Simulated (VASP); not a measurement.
**Si3Os with TPSS: from relaxation to properties**

What structure does Si3Os take at this level, and what are its properties? The steps: rough relaxation of the start cell, relaxing cell and atoms (TPSS), single point with fields (TPSS), band structure (TPSS), density of states (TPSS) and bands along the symmetry lines (HSE06). The cell is invented: other elements were put on sites of a known structure type. It may not be a known or stable phase. Left out of this account: 1 further run (bands with TPSS: it shows nothing beyond the runs told).

Method: TPSS; plane waves and PAW (Si, Os), in the first sound run; inputs show where later runs differ, in VASP 6.6.1.

**1. The structure**

Before any relaxation, the start is as follows. Symmetry: I4/mmm, No. 139, tetragonal system. Conventional cell: a = 3.875 Å, b = 3.875 Å, c = 8.805 Å, α = 90.00°, β = 90.00°, γ = 90.00°. Si has 4 Os at 2.74 Å nearest. Si has 8 Si at 2.74 to 2.93 Å and 4 Os at 2.93 Å nearest. Os has 12 Si at 2.74 to 2.93 Å nearest. Farther neighbours are not listed.

**2. Rough relaxation of the start cell**

The start is only an estimate, so a cheap relaxation brings it near a minimum before any careful run. TPSS is an older meta-GGA.

INCAR

```
SYSTEM = Si3Os
PREC = Normal
ENCUT = 400
EDIFF = 1E-05
NELM = 60
ISMEAR = 0
SIGMA = 0.05
LREAL = .FALSE.
ALGO = Normal
METAGGA = TPSS
LASPH = .TRUE.
NBANDS = 16
LORBIT = 11
LWAVE = .FALSE.
LCHARG = .FALSE.
KPAR = 2
IBRION = 2
NSW = 40
ISIF = 3
EDIFFG = -0.04
```

POSCAR

```
Si3Os
1.0
   -1.9376670400      1.9376670400      4.4023591500
    1.9376670400     -1.9376670400      4.4023591500
    1.9376670400      1.9376670400     -4.4023591500
Si Os
3 1
Direct
    0.5000000000      0.5000000000      0.0000000000
    0.7500000000      0.2500000000      0.5000000000
    0.2500000000      0.7500000000      0.5000000000
    0.0000000000      0.0000000000      0.0000000000
```

KPOINTS

```
Automatic mesh
0
Gamma
6 6 6
0 0 0
```

The projector-augmented-wave data sets are Si and Os (PBE family, release 64).

The run is started by

```sh
> mpirun -np 2 vasp_std
```

The program printed:

```text
[banner, memory and clock lines left out]
running    2 mpi-ranks, on    1 nodes
 distrk:  each k-point on    1 cores,    2 groups
 distr:  one band on    1 cores,    1 groups

 POSCAR found type information on POSCAR SiOs
 POSCAR found :  2 types and       4 ions
|                                                                             |
|               ----> ADVICE to this user running VASP <----                  |
|                                                                             |
|     You enforced a specific xc type in the INCAR file but a different       |
|     [... a line on the potential file left out ...]
|     I HOPE YOU KNOW WHAT YOU ARE DOING!                                     |
|                                                                             |

 LDA part: xc-table for (None), standard interpolation
 POSCAR, INCAR and KPOINTS ok, starting setup
 FFT: planning ... GRIDC
 FFT: planning ... GRID_SOFT
 FFT: planning ... GRID
 WAVECAR not read
 entering main loop
       N       E                     dE             d eps       ncg     rms          rms(c)
DAV:   1     0.955941962249E+02    0.95594E+02   -0.86032E+03   968   0.113E+03
DAV:   2    -0.841507163937E+01   -0.10401E+03   -0.98645E+02  1248   0.295E+02
DAV:   3    -0.163810871518E+02   -0.79660E+01   -0.76382E+01  1432   0.751E+01
DAV:   4    -0.166240203392E+02   -0.24293E+00   -0.24049E+00  1336   0.146E+01
DAV:   5    -0.166309950480E+02   -0.69747E-02   -0.69714E-02  1536   0.219E+00    0.113E+01
DAV:   6    -0.392334638383E+02   -0.22602E+02   -0.41195E+01   960   0.718E+01    0.640E+00
DAV:   7    -0.391732131373E+02    0.60251E-01   -0.20245E+00  1560   0.862E+00    0.277E+00
DAV:   8    -0.390427001942E+02    0.13051E+00   -0.85652E-01  1456   0.638E+00    0.248E+00
DAV:   9    -0.390294573974E+02    0.13243E-01   -0.19838E-01  1344   0.338E+00    0.641E-01
DAV:  10    -0.390225212399E+02    0.69362E-02   -0.28746E-02  1384   0.135E+00    0.236E-01
DAV:  11    -0.390228720653E+02   -0.35083E-03   -0.11211E-03  1088   0.244E-01    0.118E-01
DAV:  12    -0.390228973044E+02   -0.25239E-04   -0.13777E-04  1368   0.787E-02    0.579E-02
DAV:  13    -0.390228836486E+02    0.13656E-04   -0.58321E-05  1104   0.629E-02    0.929E-03
DAV:  14    -0.390228850541E+02   -0.14055E-05   -0.40943E-06   584   0.164E-02
   1 F= -.39022885E+02 E0= -.39020826E+02  d E =-.390229E+02
 curvature:   0.00 expect dE= 0.000E+00 dE for cont linesearch  0.000E+00
 trial: gam= 0.00000 g(F)=  0.316E-48 g(S)=  0.322E+01 ort = 0.000E+00 (trialstep = 0.100E+01)
 search vector abs. value=  0.322E+01
 bond charge predicted
       N       E                     dE             d eps       ncg     rms          rms(c)
DAV:   1    -0.460308139315E+02   -0.70079E+01   -0.17317E+02   976   0.938E+01    0.412E+01
DAV:   2    -0.413477458096E+02    0.46831E+01   -0.42264E+01  1352   0.495E+01    0.891E+00
DAV:   3    -0.403066076038E+02    0.10411E+01   -0.52490E+00  1400   0.210E+01    0.470E+00
DAV:   4    -0.400087156477E+02    0.29789E+00   -0.83745E-01  1152   0.778E+00    0.252E+00
DAV:   5    -0.400103428471E+02   -0.16272E-02   -0.19699E-02  1144   0.109E+00    0.141E+00
DAV:   6    -0.400099177194E+02    0.42513E-03   -0.15631E-02  1072   0.703E-01    0.163E-01
DAV:   7    -0.400098427328E+02    0.74987E-04   -0.53955E-04  1200   0.228E-01    0.854E-02
DAV:   8    -0.400098408989E+02    0.18339E-05   -0.38807E-05  1184   0.434E-02
   2 F= -.40009841E+02 E0= -.40009392E+02  d E =-.986956E+00
[... from here on, the cycles between the ionic steps are left out ...]
   3 F= -.40385319E+02 E0= -.40384449E+02  d E =-.136243E+01
   4 F= -.40742729E+02 E0= -.40741499E+02  d E =-.357410E+00
   5 F= -.40742968E+02 E0= -.40741360E+02  d E =-.357649E+00
   6 F= -.40782945E+02 E0= -.40781638E+02  d E =-.399765E-01
   7 F= -.40833581E+02 E0= -.40832406E+02  d E =-.906125E-01
   8 F= -.40833636E+02 E0= -.40832528E+02  d E =-.906676E-01
   9 F= -.40845887E+02 E0= -.40844254E+02  d E =-.122507E-01
 trial-energy change:   -0.012251  1 .order   -0.011682   -0.013996   -0.009368
 step:   1.6032(harm=  2.6138)  dis= 0.00000  next Energy=   -40.850246 (dE=-0.166E-01)
 bond charge predicted
       N       E                     dE             d eps       ncg     rms          rms(c)
DAV:   1    -0.408538876252E+02   -0.79954E-02   -0.43869E-01  1200   0.435E+00    0.309E-01
DAV:   2    -0.408509241756E+02    0.29634E-02   -0.82515E-03  1224   0.644E-01    0.169E-01
DAV:   3    -0.408503514808E+02    0.57269E-03   -0.17759E-03  1352   0.292E-01    0.629E-02
DAV:   4    -0.408503045514E+02    0.46929E-04   -0.27362E-04  1296   0.132E-01    0.329E-02
DAV:   5    -0.408503006784E+02    0.38731E-05   -0.32937E-05  1096   0.383E-02
  10 F= -.40850301E+02 E0= -.40848732E+02  d E =-.166648E-01
 curvature:  -1.19 expect dE=-0.257E-03 dE for cont linesearch -0.134E-04
 trial: gam=-0.06765 g(F)=  0.277E-47 g(S)=  0.217E-03 ort = 0.499E-03 (trialstep = 0.101E+01)
 search vector abs. value=  0.250E-03
 reached required accuracy - stopping structural energy minimisation
```

Run time: 2.2 min. Hardware: 2 MPI ranks of Intel Xeon 6975P-C (Granite Rapids), shared host; peak memory 0.34 GiB.

Lines that name or quote the potential files are left out of all logs, and their timing lines are given in words.

From OUTCAR (step 2):

```text
ion  position               nearest neighbor table
   1  0.500  0.500  0.000-   4 2.74   4 2.74   4 2.74   4 2.74   3 2.93   2 2.93   3 2.93   2 2.93
                             3 2.93   3 2.93   2 2.93   2 2.93
   2  0.750  0.250  0.500-   3 2.74   3 2.74   3 2.74   3 2.74   4 2.93   1 2.93   4 2.93   4 2.93
                             1 2.93   1 2.93   4 2.93   1 2.93
   3  0.250  0.750  0.500-   2 2.74   2 2.74   2 2.74   2 2.74   4 2.93   1 2.93   4 2.93   1 2.93
                             4 2.93   4 2.93   1 2.93   1 2.93
   4  0.000  0.000  0.000-   1 2.74   1 2.74   1 2.74   1 2.74   3 2.93   2 2.93   3 2.93   3 2.93
                             2 2.93   2 2.93   3 2.93   2 2.93

  LATTYP: Found a body centered tetragonal cell.
 ALAT       =     3.8753340800
 C/A-ratio  =     2.2719894900

 Subroutine GETGRP returns: Found 16 space group operations
 (whereof 16 operations were pure point group operations)

The static configuration has the point symmetry D_4h.

 Found     30 irreducible k-points:

   k-points           NKPTS =     30   k-points in BZ     NKDIM =     30   number of bands    NBANDS=     16

   dimension x,y,z NGX =    28 NGY =   28 NGZ =   28
   dimension x,y,z NGXF=    56 NGYF=   56 NGZF=   56

   ENCUT  =  400.0 eV  29.40 Ry    5.42 a.u.   8.46  8.46  8.46*2*pi/ulx,y,z

   NELECT =      20.0000    total number of electrons

 k-points in reciprocal lattice and weights: Automatic mesh
   0.00000000  0.00000000  0.00000000       0.005
   0.16666667 -0.00000000  0.00000000       0.037
   0.33333333 -0.00000000  0.00000000       0.037
   0.50000000 -0.00000000  0.00000000       0.019
   0.16666667  0.16666667  0.00000000       0.037
   0.33333333  0.16666667  0.00000000       0.074
   0.50000000  0.16666667  0.00000000       0.074
  -0.33333333  0.16666667  0.00000000       0.074
  -0.16666667  0.16666667  0.00000000       0.019
[...]
-0.33333333 -0.33333333  0.33333333       0.009
   0.50000000  0.50000000  0.50000000       0.005

 average (electrostatic) potential at core
       1 -79.7040       2 -79.6286       3 -79.6286       4 -42.2485

 E-fermi :  11.1178

 k-point     1 :       0.0000    0.0000    0.0000
  band No.  band energies     occupation
    ...
      6       6.9154      2.00000
      7       8.2585      2.00000
      8       8.2700      2.00000
      9       9.3871      2.00000
     10       9.3871      2.00000
     11      11.5377      0.00000
     12      12.1342      0.00000
     13      13.6126      0.00000
     14      13.6126      0.00000
     15      15.2358      0.00000
    ...

 k-point     2 :       0.1667   -0.0000    0.0000
  band No.  band energies     occupation
    ...
      7       8.0144      2.00000
      8       8.3128      2.00000
      9       9.8437      2.00000
     10      10.3972      2.00000
     11      10.6311      2.00000
     12      12.9306      0.00000
     13      13.1336      0.00000
     14      14.4986      0.00000
     15      14.9726      0.00000
     16      15.1418      0.00000

 k-point     3 :       0.3333   -0.0000    0.0000
  band No.  band energies     occupation
    ...
      6       7.1526      2.00000
      7       7.8244      2.00000
      8       8.4256      2.00000
      9      10.5534      2.00000
     10      10.5575      2.00000
     11      11.2358      0.00084
     12      12.5452      0.00000
     13      13.3527      0.00000
     14      15.1728      0.00000
     15      15.6592      0.00000
    ...

  Total       -0.0648481     -0.0648481     -0.0978706      0.0000000     -0.0000000     -0.0000000
  in kB       -1.9756274     -1.9756274     -2.9816714      0.0000000     -0.0000000     -0.0000000
  external PRESSURE =      -2.3109754 kB  Pullay stress =       0.0000000 kB

  energy-cutoff  :      400.00
  volume of cell :       52.59
      direct lattice vectors                 reciprocal lattice vectors
    -1.930372471  1.930372471  3.528261881     0.000000000  0.259017370  0.141712837
     1.930372471 -1.930372471  3.528261881     0.259017370  0.000000000  0.141712837
     1.930372471  1.930372471 -3.528261881     0.259017370  0.259017370  0.000000000

 POSITION                                       TOTAL-FORCE (eV/Angst)
 -----------------------------------------------------------------------------------
      0.00000      0.00000      3.52826        -0.000000     -0.000000      0.000000
      0.00000      1.93037      1.76413         0.000000      0.000000     -0.000000
      1.93037      0.00000      1.76413         0.000000     -0.000000     -0.000000
      0.00000      0.00000      0.00000        -0.000000     -0.000000      0.000000
 -----------------------------------------------------------------------------------
    total drift:                                0.000000     -0.000000     -0.000000

  FREE ENERGIE OF THE ION-ELECTRON SYSTEM (eV)
  ---------------------------------------------------
  free  energy   TOTEN  =       -40.8503006784 eV

  energy  without entropy=      -40.8471638928  energy(sigma->0) =      -40.84873229

 reached required accuracy - stopping structural energy minimisation

 total charge
# of ion       s       p       d       tot
------------------------------------------
    1        0.783   0.792   0.000   1.575
    2        0.781   0.796   0.000   1.577
    3        0.781   0.796   0.000   1.577
    4        0.636   0.633   6.205   7.474
--------------------------------------------------
tot          2.981   3.017   6.205  12.204

[... 3 further parts left out ...]
```

The k-mesh is coarse for a metal. This relaxation is a rough one on cheap settings, only to bring the start near its minimum. The PAW data sets were made with PBE, which is usual practice but a small mismatch for other functionals. After so large a change of volume the plane waves of the start cell no longer fit, so the final stress carries a basis-set error. The run keeps the 16 symmetry operations of its start, so it cannot find a distortion of lower symmetry.

Step by step:

```tsv
step	energy less that of the first step (eV)	largest force (eV/Å)	pressure (GPa)	volume (Å³)
1	0.0000	0.0000	-22.25	66.12
2	-0.9870	0.0000	30.22	46.44
3	-1.3624	0.0000	2.48	51.87
4	-1.7198	0.0000	9.14	50.07
5	-1.7201	0.0000	9.72	49.97
6	-1.7601	0.0000	-8.06	54.93
7	-1.8107	0.0000	-1.31	52.73
8	-1.8108	0.0000	-1.11	52.67
9	-1.8230	0.0000	-0.56	52.63
10	-1.8274	0.0000	-0.23	52.59
```

```tsv
cell as run	before	after	change
a (Å)	5.186	4.461	-14.0 %
b (Å)	5.186	4.461	-14.0 %
c (Å)	5.186	4.461	-14.0 %
α (°)	136.12	128.72	-5.4 %
β (°)	136.12	128.72	-5.4 %
γ (°)	63.80	75.46	+18.3 %
volume (Å³/atom)	16.53	13.15	-20.5 %
```

Final coordinates:

```
Si Os
1.0
    -1.93037    1.93037    3.52826
     1.93037   -1.93037    3.52826
     1.93037    1.93037   -3.52826
Si Os
3 1
Cartesian
  0.0000 0.0000 3.5283
  0.0000 1.9304 1.7641
  1.9304 0.0000 1.7641
  0.0000 0.0000 0.0000
```

Numbers from this step:

- electrons: 20
- bands: 16
- irreducible k-points: 30
- symmetry operations: 16
- free energy (TOTEN): -40.85 eV
- energy at zero smearing: -40.85 eV
- Fermi energy: 11.12 eV
- pressure: -0.2311 GPa
- metallic: yes
- SCF cycles over all ionic steps: 71

It ends with forces that vanish by symmetry and a pressure of -0.23 GPa.

[end of part 1 of 4]

[Lines on the potential files, build, host, timing and source positions are cut from VASP's logs without a mark.]

[Logs are printed without paths, hosts, clocks, repeated set-up lines and the standing remarks that a program may print on its own settings, such as how far it seeks lower states.]

[Hosts, paths, dates, database ids (printed as entryN), source tags and the programs' standing remarks are cut or masked in the printed files.]

[A measured line is paired with the nearest computed mode of its activity, which favours agreement.]

[In band tables of VASP the shares of atoms and orbitals are scaled to a sum of 1 inside the atoms' spheres.]
